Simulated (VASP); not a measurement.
# FeSe₂: spin-polarised run without U

FeSe₂, Pnnm (no. 58), 6 atoms in the cell. PBEsol; PAW potentials Se, Fe (PBE set).

Form of DFT+U: none; U: none; Moments started: antiparallel.

## Input

INCAR:
```
PREC = Accurate
ENCUT = 520
EDIFF = 1E-6
NELM = 200
ALGO = Normal
ISMEAR = 0
SIGMA = 0.05
LREAL = F
LASPH = T
LMAXMIX = 4
LORBIT = 11
LWAVE = F
LCHARG = F
GGA = PS
ISPIN = 2
MAGMOM = 0 0 0 0 4 -4
ISIF = 2
AMIX = 0.2
BMIX = 1E-4
AMIX_MAG = 0.8
BMIX_MAG = 1E-4
```

KPOINTS:
```
k-points
0
Gamma
  5 4 6
```

POSCAR:
```
FeSe2
1.0
    4.8002000000      0.0000000000      0.0000000000
    0.0000000000      5.7823000000      0.0000000000
    0.0000000000      0.0000000000      3.5834000000
Se Fe
4 2
Direct
    0.2873000000      0.8701000000      0.5000000000
    0.7127000000      0.1299000000      0.5000000000
    0.7873000000      0.6299000000      0.0000000000
    0.2127000000      0.3701000000      0.0000000000
    0.5000000000      0.5000000000      0.5000000000
    0.0000000000      0.0000000000      0.0000000000
```

Commands:
```
cat potpaw_PBE.64/Se/POTCAR potpaw_PBE.64/Fe/POTCAR > POTCAR
mpirun -np 4 vasp_std > vasp.out
```

## Result

- Gap (eV): 0.24
- Largest site moment (muB): 0.00

The moments started antiparallel.

Limits: The cell is the same for all forms and was relaxed for none; one set of starting moments was run, so another spin state or magnetic order may lie lower.

VASP 6.6.1 took 77 s on 4 cores (Intel Xeon Platinum 8259CL @ 2.50GHz (Skylake/Cascade Lake)), a shared host.
